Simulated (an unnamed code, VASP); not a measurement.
# CsAu: VASP beside the unnamed code, part 2 of 2

One calculation is typed for both programs; each brings its own data sets. How far apart do they land? The structure shown is the end of the unnamed-code relaxation below.

VASP 6.6.1 and the unnamed code.

So far: The structure; the unnamed code: relaxation, HSE06.

## 3. VASP: single point, HSE06

Level of this step: HSE06; plane waves and PAW (Cs_sv, Au) (VASP).

The same cell, functional, mesh and smearing now go to VASP, with its own data sets.

Lines of VASP's logs that name or quote its potential files are left out.

The run reads the wave functions of an earlier VASP run, which isn't shown here.

Contents of INCAR:

```
SYSTEM = CsAu
PREC = Accurate
ENCUT = 400
EDIFF = 1E-06
NELM = 100
ISMEAR = 0
SIGMA = 0.02
LREAL = .FALSE.
ALGO = Normal
LHFCALC = .TRUE.
AEXX = 0.25
GGA = PE
HFSCREEN = 0.208
LASPH = .TRUE.
NBANDS = 16
PRECFOCK = Fast
LORBIT = 11
LWAVE = .FALSE.
LCHARG = .FALSE.
KPAR = 8
ISIF = 2
```

Contents of POSCAR:

```
CsAu
1.0
    4.3873058312      0.0000000000      0.0000000000
    0.0000000000      4.3873058312      0.0000000000
    0.0000000000      0.0000000000      4.3873058312
Cs Au
1 1
Direct
    0.5000000000      0.5000000000      0.5000000000
    0.0000000000      0.0000000000      0.0000000000
```

Contents of KPOINTS:

```
Automatic mesh
0
Gamma
4 4 4
0 0 0
```

The projector-augmented-wave data sets are Cs_sv and Au (PBE family, release 64).

The run is started by

```
$ mpirun -np 8 vasp_std
```

Numbers of over 12 decimals in the logs are rounded to 6 here.

Log:

```text
[banner, memory and clock lines left out]
running    8 mpi-ranks, on    1 nodes
 distrk:  each k-point on    1 cores,    8 groups
 distr:  one band on    1 cores,    1 groups

 POSCAR found type information on POSCAR CsAu
 POSCAR found :  2 types and       2 ions
|                                                                             |
|           W    W    AA    RRRRR   N    N  II  N    N   GGGG   !!!           |
|           W    W   A  A   R    R  NN   N  II  NN   N  G    G  !!!           |
|           W    W  A    A  R    R  N N  N  II  N N  N  G       !!!           |
|           W WW W  AAAAAA  RRRRR   N  N N  II  N  N N  G  GGG   !            |
|           WW  WW  A    A  R   R   N   NN  II  N   NN  G    G                |
|           W    W  A    A  R    R  N    N  II  N    N   GGGG   !!!           |
|                                                                             |
|     For optimal performance we recommend to set                             |
|       NCORE = 2 up to number-of-cores-per-socket                            |
|     NCORE specifies how many cores store one orbital (NPAR=cpu/NCORE).      |
|     This setting can greatly improve the performance of VASP for DFT.       |
|     The default, NCORE=1 might be grossly inefficient on modern             |
|     multi-core architectures or massively parallel machines. Do your        |
|     Unfortunately you need to use the default for GW and RPA                |
|     calculations (for HF NCORE is supported but not extensively tested      |
|     yet).                                                                   |
|                                                                             |

 LDA part: xc-table for (Slater+PW92), standard interpolation
 found WAVECAR, reading the header
 POSCAR, INCAR and KPOINTS ok, starting setup
 FFT: planning ... GRIDC
 FFT: planning ... GRID_SOFT
 FFT: planning ... GRID
 reading WAVECAR
 the WAVECAR file was read successfully
 initial charge from wavefunction
 entering main loop
       N       E                     dE             d eps       ncg     rms          rms(c)
DAV:   1    -0.489816150862E+01   -0.48982E+01   -0.66271E-01   336   0.640E+00    0.167E+00
DAV:   2    -0.487447481308E+01    0.23687E-01   -0.83705E-02   320   0.188E+00    0.864E-01
DAV:   3    -0.487372448491E+01    0.75033E-03   -0.21080E-02   336   0.830E-01    0.614E-01
DAV:   4    -0.487398948194E+01   -0.26500E-03   -0.60636E-04   368   0.137E-01    0.374E-01
DAV:   5    -0.487389786770E+01    0.91614E-04   -0.14125E-04   376   0.963E-02    0.211E-01
DAV:   6    -0.487388720685E+01    0.10661E-04   -0.26577E-05   392   0.427E-02    0.122E-01
DAV:   7    -0.487388524875E+01    0.19581E-05   -0.25313E-06   368   0.129E-02    0.728E-02
DAV:   8    -0.487388560902E+01   -0.36027E-06   -0.11644E-06   256   0.792E-03
   1 F= -.48738856E+01 E0= -.48738856E+01  d E =-.778480E-39
```

Parts of OUTCAR (step 3):

```text
ion  position               nearest neighbor table
   1  0.500  0.500  0.500-
   2  0.000  0.000  0.000-

  LATTYP: Found a simple cubic cell.
 ALAT       =     4.3873058312

 Subroutine GETGRP returns: Found 48 space group operations
 (whereof 48 operations were pure point group operations)

The static configuration has the point symmetry O_h .

 Found     10 irreducible k-points:

   k-points           NKPTS =     10   k-points in BZ     NKDIM =     64   number of bands    NBANDS=     16

   dimension x,y,z NGX =    30 NGY =   30 NGZ =   30
   dimension x,y,z NGXF=    60 NGYF=   60 NGZF=   60

   ENCUT  =  400.0 eV  29.40 Ry    5.42 a.u.   7.15  7.15  7.15*2*pi/ulx,y,z

   NELECT =      20.0000    total number of electrons

 k-points in reciprocal lattice and weights: Automatic mesh
   0.00000000  0.00000000  0.00000000       0.016
   0.25000000  0.00000000  0.00000000       0.094
   0.50000000  0.00000000  0.00000000       0.047
   0.25000000  0.25000000  0.00000000       0.188
   0.50000000  0.25000000  0.00000000       0.188
   0.50000000  0.50000000  0.00000000       0.047
   0.25000000  0.25000000  0.25000000       0.125
   0.50000000  0.25000000  0.25000000       0.188
   0.50000000  0.50000000  0.25000000       0.094
   0.50000000  0.50000000  0.50000000       0.016

  exchange ACFDT corr.  =         0.00000000  see jH, gK, PRB 81, 115126

 average (electrostatic) potential at core
       1 -44.9025       2 -64.4378

 E-fermi :   1.6114

 k-point     1 :       0.0000    0.0000    0.0000
  band No.  band energies     occupation
    ...
      6      -1.8691      2.00000
      7      -1.7596      2.00000
      8      -1.5326      2.00000
      9      -1.5326      2.00000
     10      -1.5326      2.00000
     11       5.8361      0.00000
     12       5.8361      0.00000
     13       8.2915      0.00000
     14       8.2915      0.00000
     15       8.2915      0.00000
    ...

 k-point     2 :       0.2500    0.0000    0.0000
  band No.  band energies     occupation
    ...
      6      -1.7006      2.00000
      7      -1.5325      2.00000
      8      -1.5325      2.00000
      9      -1.5197      2.00000
     10      -0.9821      2.00000
     11       4.6743      0.00000
     12       5.8700      0.00000
     13       7.0622      0.00000
     14       7.0622      0.00000
     15       8.0912      0.00000
    ...

 k-point     3 :       0.5000    0.0000    0.0000
  band No.  band energies     occupation
    ...
      6      -1.5442      2.00000
      7      -1.5303      2.00000
      8      -1.5303      2.00000
      9      -1.5066      2.00000
     10       0.2513      2.00000
     11       2.7052      0.00000
     12       5.9084      0.00000
     13       6.3478      0.00000
     14       6.3478      0.00000
     15       9.8351      0.00000
    ...

  Total       -0.0018516     -0.0018516     -0.0018516      0.0000000     -0.0000000     -0.0000000
  in kB       -0.0351286     -0.0351286     -0.0351286      0.0000000     -0.0000000     -0.0000000
  external PRESSURE =      -0.0351286 kB  Pullay stress =       0.0000000 kB

  energy-cutoff  :      400.00
  volume of cell :       84.45
      direct lattice vectors                 reciprocal lattice vectors
     4.387305831  0.000000000  0.000000000     0.227930315  0.000000000  0.000000000
     0.000000000  4.387305831  0.000000000     0.000000000  0.227930315  0.000000000
     0.000000000  0.000000000  4.387305831     0.000000000  0.000000000  0.227930315

 POSITION                                       TOTAL-FORCE (eV/Angst)
 -----------------------------------------------------------------------------------
      2.19365      2.19365      2.19365         0.000000      0.000000      0.000000
      0.00000      0.00000      0.00000         0.000000      0.000000      0.000000
 -----------------------------------------------------------------------------------
    total drift:                                0.000000      0.000000      0.000000

  FREE ENERGIE OF THE ION-ELECTRON SYSTEM (eV)
  ---------------------------------------------------
  free  energy   TOTEN  =        -4.8738856090 eV

  energy  without entropy=       -4.8738856090  energy(sigma->0) =       -4.87388561

 total charge
# of ion       s       p       d       tot
------------------------------------------
    1        2.149   4.721   0.033   6.903
    2        0.833   0.010   8.900   9.743
--------------------------------------------------
tot          2.982   4.731   8.933  16.646

[... 3 further parts left out ...]
```

The run ends at a pressure of 0.00 GPa.

## 4. Side by side

Known differences besides the potentials themselves: exact exchange at q = 0 is treated differently, which shows on coarse meshes; VASP keeps PBE cores, the unnamed code makes them for the functional; the data sets hold 28 valence electrons in the unnamed code (on its default PAW (the set named soft_2) files) and 20 in VASP; the cutoff is 420 eV in the unnamed code and 400 eV in VASP; the unnamed code's pressure holds a Pulay correction, VASP's none; VASP takes a coarser grid for exact exchange (PRECFOCK = Fast). Total energies have different zeros and are not compared.

Compared:

```
              quantity  unnamed  VASP  difference
        pressure (GPa)    0.00   0.00        0.00
gap on the k mesh (eV)   1.297  1.274      +0.023
```

A gap on the mesh is an upper bound, since the band edges may lie between its points; neither run holds spin-orbit coupling, which can move the band edges of a compound of Au.

## 5. Summary of results

```yaml
difference_in_gap_on_the_k_mesh_single_point_hse06: 0.023 eV
```

What this shows: The difference in gap on the k mesh is 0.023 eV (single point, HSE06), within the 0.08 eV picked in this series as the mark of a large difference. The data sets hold unlike numbers of valence electrons (28 in the unnamed code and 20 in VASP), so part of the differences may come from the potentials. 1 further pair of this series is not shown here. How closely two codes agree says nothing of how well the functional describes the real material.

[Lines on the potential files, build, host, timing and source positions are cut from VASP's logs without a mark.]

[Logs are printed without paths, hosts, clocks, repeated set-up lines and the standing remarks that a program may print on its own settings, such as how far it seeks lower states.]

[Hosts, paths, dates, database ids (printed as entryN), source tags and the programs' standing remarks are cut or masked in the printed files.]

[VASP runs that did not converge can be left out without a line of their own.]
